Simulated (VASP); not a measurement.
# A VASP study of YSi2Ru2 (LDA): structure first, properties next, part 5 of 6

How well does LDA reproduce what experiment finds for YSi2Ru2? The cell is relaxed first, and properties follow on it. The start is a cell from a database of measured crystal structures.

VASP 6.6.1, plane waves and PAW; the level of theory is named at each step.

Still holding for the runs below: This run has no spin polarisation. Its electron count is odd, so without a moment it is a metal by construction.

So far. Step 7 (Band structure (LDA + SOC)): There is no gap at this level. Step 7 (Band structure (LDA + SOC)): Of the bands kept, 8 cross the Fermi level on this path (spinor bands, one electron each). The relaxed cell has a = 4.109, c = 9.426 Å (conventional setting).

The database entry behind the starting cell has ideal inner coordinates that were not refined, so it need not match the best structure at ambient conditions.

### 8. Vibrations at Γ (LDA)

This step: LDA; plane waves and PAW (Y_sv, Si, Ru_pv) (VASP 6.6.1).

Zone-centre modes test whether the atoms sit at a minimum within this cell. IBRION = 8 takes the force constants from linear response, which needs tightly converged orbitals.

INCAR

```
SYSTEM = YSi2Ru2
PREC = Accurate
ENCUT = 400
EDIFF = 1E-08
NELM = 100
ISMEAR = 1
SIGMA = 0.2
LREAL = .FALSE.
ALGO = Normal
GGA = CA
NBANDS = 29
LASPH = .TRUE.
LORBIT = 11
LWAVE = .FALSE.
LCHARG = .FALSE.
KPAR = 4
IBRION = 8
ISIF = 2
```

POSCAR

```
YSi2Ru2
1.0
   -4.1088480977      0.0000000000      0.0000000000
    0.0000000000      4.1088480977      0.0000000000
    2.0544240489     -2.0544240489     -4.7128482149
Y Si Ru
1 2 2
Direct
    0.0000000000      0.0000000000      0.0000000000
    0.6308304285      0.6308304285      0.2616608569
    0.3691695715      0.3691695715      0.7383391431
    0.7500000000      0.2500000000      0.5000000000
    0.2500000000      0.7500000000      0.5000000000
```

KPOINTS

```
Automatic mesh
0
Gamma
8 8 8
0 0 0
```

Potentials, in the order of the species: Y_sv, Si and Ru_pv (LDA family, release 64).

On the command line:

```sh
> mpirun -np 4 vasp_std
```

Log:

```text
[... set-up lines as in an earlier step ...]
 entering main loop
       N       E                     dE             d eps       ncg     rms          rms(c)
DAV:   1     0.339604922009E+03    0.33960E+03   -0.22820E+04  3550   0.132E+03
DAV:   2    -0.320494686005E+02   -0.37165E+03   -0.35893E+03  3727   0.394E+02
DAV:   3    -0.469348988067E+02   -0.14885E+02   -0.14419E+02  4814   0.709E+01
DAV:   4    -0.473926374397E+02   -0.45774E+00   -0.45697E+00  4978   0.976E+00
DAV:   5    -0.473985033676E+02   -0.58659E-02   -0.58652E-02  4499   0.117E+00    0.355E+01
DAV:   6    -0.453425668817E+02    0.20559E+01   -0.69758E+00  3895   0.166E+01    0.204E+01
DAV:   7    -0.451905948147E+02    0.15197E+00   -0.35064E+00  5097   0.956E+00    0.156E+01
DAV:   8    -0.449546814125E+02    0.23591E+00   -0.17164E+00  3918   0.825E+00    0.520E+00
DAV:   9    -0.449401713615E+02    0.14510E-01   -0.17485E-01  3981   0.256E+00    0.105E+00
DAV:  10    -0.449397025184E+02    0.46884E-03   -0.60598E-03  4139   0.468E-01    0.260E-01
DAV:  11    -0.449396833329E+02    0.19186E-04   -0.91017E-04  4140   0.193E-01    0.134E-01
DAV:  12    -0.449396533409E+02    0.29992E-04   -0.19522E-04  4020   0.855E-02    0.326E-02
DAV:  13    -0.449396526094E+02    0.73150E-06   -0.19083E-05  4496   0.247E-02    0.164E-02
DAV:  14    -0.449396526372E+02   -0.27811E-07   -0.96995E-07  4106   0.599E-03    0.364E-03
DAV:  15    -0.449396526293E+02    0.78508E-08   -0.13544E-07  4184   0.234E-03    0.158E-03
DAV:  16    -0.449396526301E+02   -0.75488E-09   -0.19955E-08  3179   0.866E-04
   1 F= -.44939653E+02 E0= -.44941233E+02  d E =0.473963E-02
 Linear response reoptimize wavefunctions to high precision
DAV:   1    -0.449396526304E+02   -0.25648E-09   -0.24599E-09  2588   0.276E-04
DAV:   2    -0.449396526304E+02   -0.65484E-10   -0.67688E-10  2346   0.135E-04
 Linear response DOF=           6
 Linear response progress:
  Degree of freedom:   1/  6
       N       E                     dE             d eps       ncg     rms          rms(c)
RMM:   1    -0.294679439411E+00   -0.29468E+00    0.41188E+00  6109   0.893E+00
RMM:   2    -0.280742937086E+00    0.13937E-01   -0.16642E-01  8346   0.150E+00    0.196E-01
RMM:   3    -0.282451325556E+00   -0.17084E-02   -0.86070E-03  9290   0.335E-01    0.144E-01
RMM:   4    -0.282872836160E+00   -0.42151E-03   -0.23086E-03 11342   0.124E-01    0.449E-02
RMM:   5    -0.282883844314E+00   -0.11008E-04   -0.24166E-04 11841   0.443E-02    0.207E-02
RMM:   6    -0.282794893465E+00    0.88951E-04   -0.84215E-05 12056   0.232E-02    0.312E-03
RMM:   7    -0.282784514213E+00    0.10379E-04   -0.29162E-05 11888   0.120E-02    0.263E-03
RMM:   8    -0.282771187628E+00    0.13327E-04   -0.17745E-05 12052   0.786E-03    0.151E-03
RMM:   9    -0.282771397141E+00   -0.20951E-06   -0.14750E-05 12976   0.534E-03    0.990E-04
RMM:  10    -0.282775252898E+00   -0.38558E-05   -0.13018E-05 12553   0.407E-03    0.128E-03
RMM:  11    -0.282774300840E+00    0.95206E-06   -0.10149E-05 12897   0.327E-03    0.192E-03
RMM:  12    -0.282780301579E+00   -0.60007E-05   -0.78621E-06 11618   0.283E-03    0.129E-03
RMM:  13    -0.282781358277E+00   -0.10567E-05   -0.62949E-06 12513   0.230E-03    0.115E-03
RMM:  14    -0.282784036611E+00   -0.26783E-05   -0.49961E-06 12787   0.198E-03    0.984E-04
RMM:  15    -0.282786968883E+00   -0.29323E-05   -0.41153E-06 12847   0.173E-03    0.740E-04
RMM:  16    -0.282789544318E+00   -0.25754E-05   -0.32844E-06 12325   0.155E-03    0.378E-04
RMM:  17    -0.282790159606E+00   -0.61529E-06   -0.27544E-06 13220   0.131E-03    0.418E-04
RMM:  18    -0.282789092268E+00    0.10673E-05   -0.23118E-06 11584   0.116E-03    0.627E-04
RMM:  19    -0.282790992476E+00   -0.19002E-05   -0.20217E-06 12082   0.106E-03    0.486E-04
RMM:  20    -0.282793081851E+00   -0.20894E-05   -0.17137E-06 13265   0.967E-04    0.314E-04
RMM:  21    -0.282796382375E+00   -0.33005E-05   -0.14642E-06 13540   0.911E-04    0.418E-05
RMM:  22    -0.282797976343E+00   -0.15940E-05   -0.12293E-06 13409   0.791E-04    0.128E-04
RMM:  23    -0.282797567674E+00    0.40867E-06   -0.11024E-06 11608   0.697E-04    0.303E-05
RMM:  24    -0.282797051903E+00    0.51577E-06   -0.98534E-07 11840   0.643E-04    0.101E-04
RMM:  25    -0.282797182269E+00   -0.13037E-06   -0.90085E-07 12525   0.584E-04    0.125E-04
RMM:  26    -0.282797132689E+00    0.49580E-07   -0.78481E-07 12301   0.539E-04    0.163E-04
RMM:  27    -0.282797285277E+00   -0.15259E-06   -0.71303E-07 12208   0.503E-04    0.174E-04
RMM:  28    -0.282797416724E+00   -0.13145E-06   -0.62950E-07 12765   0.469E-04    0.186E-04
RMM:  29    -0.282797229867E+00    0.18686E-06   -0.57615E-07 12051   0.441E-04    0.228E-04
RMM:  30    -0.282797294003E+00   -0.64137E-07   -0.53012E-07 10786   0.413E-04    0.244E-04
RMM:  31    -0.282797247008E+00    0.46996E-07   -0.48287E-07 11279   0.390E-04    0.269E-04
RMM:  32    -0.282797243625E+00    0.33823E-08   -0.43309E-07  9529   0.369E-04    0.286E-04
RMM:  33    -0.282797244194E+00   -0.56895E-09   -0.40235E-07  9467   0.351E-04    0.303E-04
RMM:  34    -0.282797251763E+00   -0.75690E-08   -0.37898E-07  8973   0.335E-04    0.317E-04
 first order change of Fermi-energy  -0.23064E-05
 force on displaced ion       1 direction 1 :  -5.441  -0.000  -0.000
 Linear response progress:
  Degree of freedom:   2/  6
       N       E                     dE             d eps       ncg     rms          rms(c)
RMM:   1    -0.297859939875E+00   -0.29786E+00    0.52778E+00  3971   0.993E+00
RMM:   2    -0.282859104201E+00    0.15001E-01   -0.17839E-01  5237   0.156E+00    0.223E-01
RMM:   3    -0.284318720173E+00   -0.14596E-02   -0.88725E-03  5669   0.363E-01    0.183E-01
RMM:   4    -0.284754151532E+00   -0.43543E-03   -0.26792E-03  6205   0.147E-01    0.569E-02
RMM:   5    -0.284752520735E+00    0.16308E-05   -0.24168E-04  6674   0.529E-02    0.401E-02
RMM:   6    -0.284701745606E+00    0.50775E-04   -0.52223E-05  7351   0.217E-02    0.953E-03
RMM:   7    -0.284660589531E+00    0.41156E-04   -0.15285E-05  7270   0.995E-03    0.248E-03
RMM:   8    -0.284645887609E+00    0.14702E-04   -0.57833E-06  7750   0.510E-03    0.116E-03
RMM:   9    -0.284640520133E+00    0.53675E-05   -0.40136E-06  7628   0.290E-03    0.793E-04
RMM:  10    -0.284632000833E+00    0.85193E-05   -0.43039E-06  7685   0.199E-03    0.212E-04
RMM:  11    -0.284632606072E+00   -0.60524E-06   -0.29711E-06  7775   0.134E-03    0.181E-04
RMM:  12    -0.284631925720E+00    0.68035E-06   -0.15418E-06  7888   0.978E-04    0.135E-04
RMM:  13    -0.284630687087E+00    0.12386E-05   -0.10601E-06  7662   0.767E-04    0.400E-05
RMM:  14    -0.284631049970E+00   -0.36288E-06   -0.58216E-07  7349   0.616E-04    0.881E-05
RMM:  15    -0.284631269982E+00   -0.22001E-06   -0.40210E-07  8075   0.503E-04    0.141E-04
RMM:  16    -0.284630771546E+00    0.49844E-06   -0.20299E-07  7431   0.432E-04    0.937E-05
RMM:  17    -0.284630669795E+00    0.10175E-06   -0.11491E-07  7970   0.372E-04    0.983E-05
RMM:  18    -0.284630682088E+00   -0.12293E-07   -0.89345E-08  7302   0.329E-04    0.111E-04
RMM:  19    -0.284630551186E+00    0.13090E-06   -0.60942E-08  7523   0.298E-04    0.107E-04
 first order change of Fermi-energy   0.23194E-04
 force on displaced ion       1 direction 3 :   0.000  -0.000  -5.435
 Linear response progress:
  Degree of freedom:   3/  6
       N       E                     dE             d eps       ncg     rms          rms(c)
RMM:   1    -0.291911879954E-01   -0.29191E-01   -0.14639E-02 18037   0.134E+00
RMM:   2    -0.220322620061E-01    0.71589E-02   -0.41728E-03 14586   0.283E-01    0.149E-01
RMM:   3    -0.220151143345E-01    0.17148E-04   -0.64071E-04 14899   0.125E-01    0.807E-02
RMM:   4    -0.221956322524E-01   -0.18052E-03   -0.31081E-04 15935   0.742E-02    0.167E-02
RMM:   5    -0.221791556487E-01    0.16477E-04   -0.50038E-05 16599   0.313E-02    0.720E-03
RMM:   6    -0.222001897921E-01   -0.21034E-04   -0.15449E-05 18692   0.130E-02    0.275E-03
RMM:   7    -0.221947749553E-01    0.54148E-05   -0.54831E-06 18551   0.548E-03    0.219E-03
RMM:   8    -0.221906258715E-01    0.41491E-05   -0.24762E-06 18823   0.299E-03    0.100E-03
RMM:   9    -0.221940129505E-01   -0.33871E-05   -0.15072E-06 17911   0.187E-03    0.364E-04
RMM:  10    -0.221944518127E-01   -0.43886E-06   -0.16779E-07 20341   0.881E-04    0.118E-04
RMM:  11    -0.221944046415E-01    0.47171E-07   -0.11065E-07 19905   0.385E-04    0.570E-05
RMM:  12    -0.221942903322E-01    0.11431E-06   -0.15978E-08 19269   0.226E-04    0.365E-05
RMM:  13    -0.221942670272E-01    0.23305E-07   -0.10533E-07 20511   0.136E-04    0.213E-05
RMM:  14    -0.221942733815E-01   -0.63543E-08   -0.61170E-09 19228   0.988E-05    0.212E-05
 first order change of Fermi-energy  -0.32818E-05
 force on displaced ion       2 direction 1 : -13.958   0.000   0.001
 Linear response progress:
  Degree of freedom:   4/  6
       N       E                     dE             d eps       ncg     rms          rms(c)
RMM:   1    -0.315591234088E-01   -0.31559E-01   -0.27181E-02  7628   0.953E-01
RMM:   2    -0.234074239551E-01    0.81517E-02   -0.34326E-03  5728   0.258E-01    0.211E-01
RMM:   3    -0.235129909339E-01   -0.10557E-03   -0.28216E-03  5300   0.224E-01    0.177E-01
RMM:   4    -0.233531770597E-01    0.15981E-03   -0.53873E-04  5392   0.129E-01    0.780E-02
RMM:   5    -0.234527892322E-01   -0.99612E-04   -0.12370E-04  6174   0.515E-02    0.204E-02
RMM:   6    -0.234575029807E-01   -0.47137E-05   -0.18415E-05  6387   0.210E-02    0.770E-03
RMM:   7    -0.234525013659E-01    0.50016E-05   -0.56578E-06  7251   0.792E-03    0.207E-03
RMM:   8    -0.234547398607E-01   -0.22385E-05    0.14437E-07  6876   0.339E-03    0.133E-03
RMM:   9    -0.234535212559E-01    0.12186E-05    0.13629E-06  7234   0.157E-03    0.595E-04
RMM:  10    -0.234536647940E-01   -0.14354E-06    0.36920E-07  7102   0.851E-04    0.147E-04
RMM:  11    -0.234535011071E-01    0.16369E-06    0.94992E-07  7732   0.395E-04    0.107E-04
RMM:  12    -0.234535536683E-01   -0.52561E-07    0.42449E-08  7209   0.233E-04    0.483E-05
RMM:  13    -0.234535484198E-01    0.52485E-08    0.20395E-07  7734   0.135E-04    0.224E-05
RMM:  14    -0.234535456592E-01    0.27607E-08   -0.50834E-09  7387   0.944E-05    0.126E-05
 first order change of Fermi-energy  -0.32120E+00
 force on displaced ion       2 direction 3 :   0.000  -0.000 -14.038
 Linear response progress:
  Degree of freedom:   5/  6
       N       E                     dE             d eps       ncg     rms          rms(c)
RMM:   1    -0.558718401968E+00   -0.55872E+00    0.44760E+00  9160   0.476E+01
RMM:   2    -0.674048830786E+00   -0.11533E+00   -0.17414E-01 13353   0.258E+00    0.219E-01
RMM:   3    -0.674373743511E+00   -0.32491E-03   -0.10949E-02 15936   0.449E-01    0.129E-01
RMM:   4    -0.674376824852E+00   -0.30813E-05   -0.13464E-03 18144   0.161E-01    0.534E-02
RMM:   5    -0.674356817358E+00    0.20007E-04   -0.21624E-04 17922   0.542E-02    0.179E-02
RMM:   6    -0.674296405558E+00    0.60412E-04   -0.46647E-05 19492   0.214E-02    0.702E-03
RMM:   7    -0.674293713210E+00    0.26923E-05   -0.16614E-05 18665   0.101E-02    0.496E-03
RMM:   8    -0.674292899744E+00    0.81347E-06   -0.67636E-06 18383   0.621E-03    0.177E-03
RMM:   9    -0.674299376064E+00   -0.64763E-05   -0.28421E-06 19919   0.358E-03    0.714E-04
RMM:  10    -0.674302336843E+00   -0.29608E-05   -0.12691E-06 19442   0.214E-03    0.264E-04
RMM:  11    -0.674302767829E+00   -0.43099E-06   -0.62836E-07 20078   0.134E-03    0.109E-04
RMM:  12    -0.674302726369E+00    0.41460E-07   -0.21087E-07 20453   0.892E-04    0.862E-05
RMM:  13    -0.674303083248E+00   -0.35688E-06   -0.24566E-07 18678   0.681E-04    0.683E-05
RMM:  14    -0.674302848608E+00    0.23464E-06   -0.26090E-08 20431   0.511E-04    0.347E-05
RMM:  15    -0.674302936036E+00   -0.87428E-07   -0.10288E-07 20080   0.412E-04    0.132E-05
RMM:  16    -0.674302956255E+00   -0.20219E-07   -0.77041E-08 21048   0.343E-04    0.134E-05
RMM:  17    -0.674303047675E+00   -0.91420E-07   -0.65282E-08 18742   0.309E-04    0.109E-05
RMM:  18    -0.674303035796E+00    0.11879E-07   -0.62435E-08 19604   0.270E-04    0.564E-06
RMM:  19    -0.674303056687E+00   -0.20891E-07   -0.41516E-08 20243   0.248E-04    0.323E-06
RMM:  20    -0.674303060452E+00   -0.37646E-08   -0.62667E-08 20841   0.230E-04    0.423E-06
 first order change of Fermi-energy  -0.40579E-06
 force on displaced ion       4 direction 1 : -19.103   0.000   0.009
 Linear response progress:
  Degree of freedom:   6/  6
       N       E                     dE             d eps       ncg     rms          rms(c)
RMM:   1    -0.565316942970E+00   -0.56532E+00    0.52204E+00  5938   0.477E+01
RMM:   2    -0.679874371874E+00   -0.11456E+00   -0.16998E-01  8440   0.252E+00    0.244E-01
RMM:   3    -0.680049957921E+00   -0.17559E-03   -0.94213E-03  9773   0.448E-01    0.133E-01
RMM:   4    -0.680007547620E+00    0.42410E-04   -0.15841E-03 11045   0.179E-01    0.360E-02
RMM:   5    -0.679921127369E+00    0.86420E-04   -0.29028E-04 11980   0.535E-02    0.241E-02
RMM:   6    -0.679869786795E+00    0.51341E-04   -0.70364E-05 11988   0.217E-02    0.115E-02
RMM:   7    -0.679835903790E+00    0.33883E-04   -0.34295E-05 11936   0.114E-02    0.286E-03
RMM:   8    -0.679844610191E+00   -0.87064E-05   -0.12157E-05 11342   0.729E-03    0.196E-03
RMM:   9    -0.679847276659E+00   -0.26665E-05   -0.81246E-06 11896   0.436E-03    0.136E-03
RMM:  10    -0.679847968295E+00   -0.69164E-06   -0.29343E-06 13076   0.265E-03    0.120E-03
RMM:  11    -0.679849602874E+00   -0.16346E-05   -0.25955E-06 12142   0.182E-03    0.572E-04
RMM:  12    -0.679851857946E+00   -0.22551E-05   -0.15447E-06 11560   0.143E-03    0.818E-05
RMM:  13    -0.679851612997E+00    0.24495E-06   -0.10682E-06 12570   0.104E-03    0.140E-04
RMM:  14    -0.679851741326E+00   -0.12833E-06   -0.78743E-07 12483   0.787E-04    0.969E-05
RMM:  15    -0.679851900236E+00   -0.15891E-06   -0.48230E-07 12391   0.638E-04    0.514E-05
RMM:  16    -0.679852091844E+00   -0.19161E-06   -0.39769E-07 11995   0.535E-04    0.323E-05
RMM:  17    -0.679852245483E+00   -0.15364E-06   -0.23843E-07 12113   0.463E-04    0.856E-06
RMM:  18    -0.679852225487E+00    0.19996E-07   -0.24357E-07 12033   0.395E-04    0.105E-05
RMM:  19    -0.679852259691E+00   -0.34204E-07   -0.14365E-07 12943   0.351E-04    0.132E-05
RMM:  20    -0.679852262333E+00   -0.26418E-08   -0.16752E-07 12922   0.318E-04    0.194E-05
RMM:  21    -0.679852251981E+00    0.10352E-07   -0.12382E-07 12284   0.295E-04    0.254E-05
RMM:  22    -0.679852260055E+00   -0.80743E-08   -0.14010E-07 11938   0.277E-04    0.279E-05
RMM:  23    -0.679852266791E+00   -0.67362E-08   -0.93238E-08 11393   0.264E-04    0.302E-05
 first order change of Fermi-energy   0.10281E-03
 force on displaced ion       4 direction 3 :   0.000  -0.000 -12.104
 Linear response finished
```

Run time: 11 min. Hardware: 4 MPI ranks of Intel Xeon Platinum 8259CL at 2.50GHz (Skylake/Cascade Lake), shared host; peak memory 3 GiB.

[end of part 5 of 6]

[Lines on the potential files, build, host, timing and source positions are cut from VASP's logs without a mark.]

[Logs are printed without paths, hosts, clocks, repeated set-up lines and the standing remarks that a program may print on its own settings, such as how far it seeks lower states.]

[Hosts, paths, dates, database ids (printed as entryN), source tags and the programs' standing remarks are cut or masked in the printed files.]

[A measured line is paired with the nearest computed mode of its activity, which favours agreement.]

[In band tables of VASP the shares of atoms and orbitals are scaled to a sum of 1 inside the atoms' spheres.]
